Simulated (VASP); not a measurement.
# FeSb2 (Pnn2) in VASP: single point with LDA

Aim: the single point of FeSb2 with LDA.

Everything below comes from runs of VASP 6.6.1. Logs are shortened: lines on timing, memory, paths and dates and some standing lists are left out, and cuts for length are marked.

### Step 1. The crystal as given

It takes space group Pnn2 (No. 34, orthorhombic). The conventional cell has a = 5.920 Å, b = 6.635 Å, c = 3.245 Å, α = 90.00°, β = 90.00°, γ = 90.00°. Fe (site symmetry 2) is surrounded by 6 Sb at 2.62 to 2.64 Å. Around Sb (site symmetry 1) lie 3 Fe at 2.62 to 2.64 Å and 1 Sb at 2.91 Å.

### Step 2. Single point, LDA

Contents of INCAR:

```
SYSTEM = FeSb2
ALGO     = Fast           ! electronic algorithm
EDIFF    = 1E-6           ! SCF threshold, eV
ENCUT    = 520            ! plane-wave cutoff, eV
GGA      = CA             ! functional
ISIF     = 2              ! what is computed and relaxed
ISMEAR   = 0              ! smearing method
LASPH    = .TRUE.         ! aspherical terms in the spheres
LCHARG   = .TRUE.         ! write CHGCAR
LELF     = .TRUE.         ! ELF
LREAL    = .FALSE.        ! projectors in reciprocal space
LVHAR    = .TRUE.       
LWAVE    = .FALSE.        ! write WAVECAR
NBANDS   = 27             ! bands
NELM     = 100            ! most SCF steps
PREC     = Accurate       ! precision mode
SIGMA    = 0.0199         ! smearing width, eV
```

Contents of KPOINTS:

```
k-points
0
G
  5 4 8
  0 0 0
```

Contents of POSCAR:

```
FeSb2
1.0
    5.9200384800      0.0000000000      0.0000000000
    0.0000000000      6.6353798400      0.0000000000
    0.0000000000      0.0000000000      3.2451205300
Fe Sb
2 4
Direct
    0.0000000000      0.0000000000      0.0000000000
    0.5000000000      0.5000000000      0.5000000000
    0.1875000000      0.3579000000      0.0027000000
    0.8125000000      0.6421000000      0.0027000000
    0.3125000000      0.8579000000      0.5027000000
    0.6875000000      0.1421000000      0.5027000000
```

Potentials or basis: VASP PAW LDA potentials, release 64 (Fe, Sb).

Command:

```bash
$ cat potpaw_LDA.64/Fe/POTCAR potpaw_LDA.64/Sb/POTCAR > POTCAR
$ mpirun -np 1 vasp_std > vasp.out
```

OUTCAR:

```text
SYSTEM = FeSb2
   EDIFF = 1E-6
   ENCUT = 520
   GGA = CA
   ISIF = 2
   ISMEAR = 0
   LASPH = .TRUE.
   LREAL = .FALSE.
   NELM = 100
   PREC = Accurate

 ion  position               nearest neighbor table
   1  0.000  0.000  0.000-   3 2.62   4 2.62   5 2.63   6 2.63   5 2.64   6 2.64
   2  0.500  0.500  0.500-   5 2.62   6 2.62   3 2.63   4 2.63   3 2.64   4 2.64
   3  0.188  0.358  0.003-   1 2.62   2 2.63   2 2.64   4 2.91   6 3.67   6 3.67   6 3.67   6 3.67
                             5 3.77   5 3.77   5 3.77   5 3.77
   4  0.812  0.642  0.003-   1 2.62   2 2.63   2 2.64   3 2.91   5 3.67   5 3.67   5 3.67   5 3.67
                             6 3.77   6 3.77   6 3.77   6 3.77
   5  0.312  0.858  0.503-   2 2.62   1 2.63   1 2.64   6 2.91   4 3.67   4 3.67   4 3.67   4 3.67
                             3 3.77   3 3.77   3 3.77   3 3.77
   6  0.688  0.142  0.503-   2 2.62   1 2.63   1 2.64   5 2.91   3 3.67   3 3.67   3 3.67   3 3.67
                             4 3.77   4 3.77   4 3.77   4 3.77

  LATTYP: Found a simple orthorhombic cell.
 ALAT       =     3.2451205300
 B/A-ratio  =     1.8242892445
 C/A-ratio  =     2.0447252355

  Lattice vectors:

 A1 = (   0.0000000000,   0.0000000000,   3.2451205300)
 A2 = (   5.9200384800,   0.0000000000,   0.0000000000)
 A3 = (   0.0000000000,   6.6353798400,   0.0000000000)

Analysis of symmetry for initial positions (statically):
=====================================================================
 Subroutine PRICEL returns:
 Original cell was already a primitive cell.

 Routine SETGRP: Setting up the symmetry group for a
 simple orthorhombic supercell.

 Subroutine GETGRP returns: Found  4 space group operations
 (whereof  2 operations were pure point group operations)
 out of a pool of  8 trial point group operations.

The static configuration has the point symmetry C_2 .
 The point group associated with its full space group is C_2v.

Analysis of symmetry for dynamics (positions and initial velocities):
=====================================================================
 Subroutine PRICEL returns:
 Original cell was already a primitive cell.

 Routine SETGRP: Setting up the symmetry group for a
 simple orthorhombic supercell.

 Subroutine GETGRP returns: Found  4 space group operations
 (whereof  2 operations were pure point group operations)
 out of a pool of  8 trial point group operations.

The dynamic configuration has the point symmetry C_2 .
 The point group associated with its full space group is C_2v.

 Subroutine INISYM returns: Found  4 space group operations
 (whereof  2 operations are pure point group operations),
 and found     1 'primitive' translations

----------------------------------------------------------------------------------------

                                     Primitive cell

  volume of cell :     127.4739

  direct lattice vectors                    reciprocal lattice vectors
     5.920038480  0.000000000  0.000000000     0.168917821  0.000000000  0.000000000
     0.000000000  6.635379840  0.000000000     0.000000000  0.150707273  0.000000000
     0.000000000  0.000000000  3.245120530     0.000000000  0.000000000  0.308154964

  length of vectors
     5.920038480  6.635379840  3.245120530     0.168917821  0.150707273  0.308154964

  position of ions in fractional coordinates (direct lattice)
     0.000000000  0.000000000  0.000000000
     0.500000000  0.500000000  0.500000000
     0.187500000  0.357900000  0.002700000
     0.812500000  0.642100000  0.002700000
     0.312500000  0.857900000  0.502700000
     0.687500000  0.142100000  0.502700000

  ion indices of the primitive-cell ions
   primitive index   ion index
                 1           1
                 2           2
                 3           3
                 4           4
                 5           5
                 6           6

----------------------------------------------------------------------------------------

 KPOINTS: k-points

Automatic generation of k-mesh.
 Grid dimensions read from file:
 generate k-points for:    5    4    8

 Generating k-lattice:

  Cartesian coordinates                     Fractional coordinates (reciprocal lattice)
     0.033783564  0.000000000  0.000000000     0.200000000  0.000000000  0.000000000
     0.000000000  0.037676818  0.000000000     0.000000000  0.250000000  0.000000000
     0.000000000  0.000000000  0.038519370     0.000000000  0.000000000  0.125000000

  Length of vectors
     0.033783564  0.037676818  0.038519370

  Shift w.r.t. Gamma in fractional coordinates (k-lattice)
     0.000000000  0.000000000  0.000000000

 Subroutine IBZKPT returns following result:
 ===========================================

 Found     45 irreducible k-points:

 Following reciprocal coordinates:
            Coordinates               Weight
  0.000000  0.000000  0.000000      1.000000
  0.200000  0.000000  0.000000      2.000000
  0.400000  0.000000  0.000000      2.000000
  0.000000  0.250000  0.000000      2.000000
  0.200000  0.250000  0.000000      4.000000
  0.400000  0.250000  0.000000      4.000000
[... 16 lines left out ...]
  0.200000  0.250000  0.250000      8.000000
  0.400000  0.250000  0.250000      8.000000
 [... further k-points ...]
   k-points           NKPTS =     45   k-points in BZ     NKDIM =     45   number of bands    NBANDS=     27
   number of dos      NEDOS =    301   number of ions     NIONS =      6
   total plane-waves  NPLWV =  57600
   dimension x,y,z NGX =    48 NGY =   50 NGZ =   24
   dimension x,y,z NGXF=    96 NGYF=  100 NGZF=   48
   ions per type =               2   4
   NGX,Y,Z   is equivalent  to a cutoff of  13.48, 12.53, 12.30 a.u.
   NGXF,Y,Z  is equivalent  to a cutoff of  26.96, 25.05, 24.59 a.u.
 SYSTEM =  FeSb2
   PREC   = accura    normal or accurate (medium, high low for compatibility)
   ISTART =      0    job   : 0-new  1-cont  2-samecut
   ICHARG =      2    charge: 1-file 2-atom 10-const
   ISPIN  =      1    spin polarized calculation?
   LNONCOLLINEAR =      F non collinear calculations
   LSORBIT =      F    spin-orbit coupling
   LASPH  =      T    aspherical Exc in radial PAW
   ENCUT  =  520.0 eV  38.22 Ry    6.18 a.u.  11.01 12.34  6.03*2*pi/ulx,y,z
   NELM   =    100;   NELMIN=  2; NELMDL= -5     # of ELM steps
   EDIFF  = 0.1E-05   stopping-criterion for ELM
   LREAL  =      F    real-space projection
   EDIFFG = 0.1E-04   stopping-criterion for IOM
   NSW    =      0    number of steps for IOM
   IBRION =     -1    ionic relax: 0-MD 1-quasi-New 2-CG
   NFREE  =      0    steps in history (QN), initial steepest desc. (CG)
   ISIF   =      2    stress and relaxation
   ISYM   =      2    0-nonsym 1-usesym 2-fastsym
   POTIM  = 0.5000    time-step for ionic-motion
   TEBEG  =    0.0;   TEEND  =   0.0 temperature during run
   PSTRESS=    0.0 pullay stress
   NELECT =      36.0000    total number of electrons
   NUPDOWN=      -1.0000    fix difference up-down
   EMIN   =  10.00;   EMAX   =-10.00  energy-range for DOS
   EFERMI =   0.00;   METHOD = LEGACY
   ISMEAR =     0;   SIGMA  =   0.02  broadening in eV -4-tet -1-fermi 0-gaus
   EFERMI_NEDOS =   21; number of points for ismear=-14 and -15
   IALGO  =     68    algorithm
   IMIX   =      4    mixing-type and parameters
     AMIX     =   0.40;   BMIX     =  1.00
     AMIX_MAG =   1.60;   BMIX_MAG =  1.00
  volume/ion in A,a.u.               =      21.25       143.37
  Fermi-wavevector in a.u.,A,eV,Ry     =   1.074077  2.029711 15.696234  1.153641
  Thomas-Fermi vector in A             =   2.209894
   LORBIT       =      0    0 simple, 1 ext, 2 COOP (PROOUT), +10 PAW based schemes
   GGA     = CA    functional components
   LHFCALC =     F    Hartree Fock is set to
   AEXX    =    0.0000 exact exchange contribution
   IVDW    =     0    specifies the selected vdW correction
   LEPSILON=     F    determine dielectric tensor
   LRPA    =     F    only Hartree local field effects (RPA)
 non-spin polarized calculation
 RMM-DIIS sequential band-by-band and
 Gauss-broadening in eV      SIGMA  =   0.02
  energy-cutoff  :      520.00
  volume of cell :      127.47
 maximum number of plane-waves:      3458
 NGX is ok and might be reduce to    48
   NGX = 23   NGY = 25   NGZ = 13

 number of electron      36.0000015 magnetization

 Free energy of the ion-electron system (eV)
  ---------------------------------------------------
  ext. energy  EPLUGINS =         0.00000000
  ---------------------------------------------------
  free energy    TOTEN  =       -38.08475230 eV

  energy without entropy =      -38.08427422  energy(sigma->0) =      -38.08451326

 E-fermi :   7.5913     XC(G=0): -10.9587

 val. band max:        7.5721992702   @ k =   0.4000   0.5000   0.5000
 cond. band min:       7.5918297048   @ k =   0.0000   0.0000   0.3750
 fundamental gap:      0.0196304346
 Fermi energy:         7.5913454370

 k-point     1 :       0.0000    0.0000    0.0000
  band No.  band energies     occupation
      1      -4.5811      2.00000
      2      -2.1663      2.00000
      3      -1.7040      2.00000
      4      -1.3330      2.00000
      5       2.1283      2.00000
      6       3.1871      2.00000
[... 19 lines left out ...]
     26      13.1973      0.00000
     27      13.4499      0.00000

 k-point     2 :       0.2000    0.0000    0.0000
  band No.  band energies     occupation
      1      -4.4195      2.00000
      2      -2.4456      2.00000
      3      -1.6530      2.00000
      4      -1.5120      2.00000
      5       2.6703      2.00000
      6       2.9996      2.00000
[... 19 lines left out ...]
     26      13.0949      0.00000
     27      13.3218      0.00000

 k-point     3 :       0.4000    0.0000    0.0000
  band No.  band energies     occupation
      1      -3.9466      2.00000
      2      -3.2165      2.00000
      3      -1.5586      2.00000
      4      -1.5367      2.00000
      5       2.2723      2.00000
      6       2.4320      2.00000
[... 594 lines left out ...]
      1      -3.3818      2.00000
      2      -2.1337      2.00000
      3      -1.0643      2.00000
      4      -0.5918      2.00000
      5       3.4272      2.00000
      6       3.8276      2.00000
[... 19 lines left out ...]
     26      11.9547      0.00000
     27      13.1043      0.00000

 k-point    24 :       0.4000    0.2500    0.2500
  band No.  band energies     occupation
      1      -2.9599      2.00000
      2      -2.3844      2.00000
      3      -1.2861      2.00000
      4      -0.9466      2.00000
      5       3.4571      2.00000
      6       3.8103      2.00000
[... 19 lines left out ...]
     26      11.4165      0.00000
     27      12.9791      0.00000

 [... further k-points ...]
[... 5 lines left out ...]
  --------------------------------------------------------------------------------------
  -------------------------------------------------------------------------------------
  Total       -9.1572664     -9.0397860     -8.8240498      0.0000000      0.0000000      0.0000000
  in kB     -115.0946886   -113.6181155   -110.9065978      0.0000000      0.0000000      0.0000000
  external PRESSURE =    -113.2064673 kB  Pullay stress =       0.0000000 kB

 VOLUME and BASIS-vectors are now :
 -----------------------------------------------------------------------------
  energy-cutoff  :      520.00
  volume of cell :      127.47
      direct lattice vectors                 reciprocal lattice vectors
     5.920038480  0.000000000  0.000000000     0.168917821  0.000000000  0.000000000
     0.000000000  6.635379840  0.000000000     0.000000000  0.150707273  0.000000000
     0.000000000  0.000000000  3.245120530     0.000000000  0.000000000  0.308154964

 POSITION                                       TOTAL-FORCE (eV/Angst)
 -----------------------------------------------------------------------------------
      0.00000      0.00000      0.00000         0.000000      0.000000      0.029382
      2.96002      3.31769      1.62256         0.000000      0.000000      0.029382
      1.11001      2.37480      0.00876         0.406476     -0.231281     -0.014691
      4.81003      4.26058      0.00876        -0.406476      0.231281     -0.014691
      1.85001      5.69249      1.63132        -0.406476     -0.231281     -0.014691
      4.07003      0.94289      1.63132         0.406476      0.231281     -0.014691
 -----------------------------------------------------------------------------------
    total drift:                                0.000000     -0.000000      0.000072

  FREE ENERGIE OF THE ION-ELECTRON SYSTEM (eV)
  ---------------------------------------------------
  free  energy   TOTEN  =       -38.0847522986 eV

  energy  without entropy=      -38.0842742216  energy(sigma->0) =      -38.08451326
```

It took 1.7 min on 1 thread of Intel Xeon Platinum 8488C (Sapphire Rapids), shared host; peak memory 0.28 GiB.

What came out:

* Free energy: -38.0848 eV
* Pressure: -11.3 GPa
* Largest force: 0.468 eV/Å
* Band gap on the k mesh: none (metal or under the smearing width)

Forces on the atoms (eV/Å):
```
Fe   0.000  0.000  0.029
Fe   0.000  0.000  0.029
Sb   0.406 -0.231 -0.015
Sb  -0.406  0.231 -0.015
Sb  -0.406 -0.231 -0.015
Sb   0.406  0.231 -0.015
```

Levels at points of the mesh, in eV from the Fermi level:
| k point | band 16 | band 17 | band 18 | band 19 | band 20 | band 21 |
| --- | --- | --- | --- | --- | --- | --- |
| (0.00, 0.00, 0.00) | -0.25 | -0.21 | -0.17 | 1.01 | 2.02 | 3.75 |
| (0.00, 0.50, 0.00) | -0.29 | -0.16 | -0.16 | 1.91 | 1.91 | 2.40 |
| (0.00, 0.00, 0.50) | -0.79 | -0.26 | -0.26 | 0.15 | 0.15 | 1.33 |
| (0.00, 0.50, 0.50) | -0.74 | -0.41 | -0.41 | 0.10 | 0.10 | 0.55 |

Spin-orbit coupling is left out, which matters for the levels of Sb. Spin polarisation is off, so any magnetic state and its effect on volume and gap are missing.
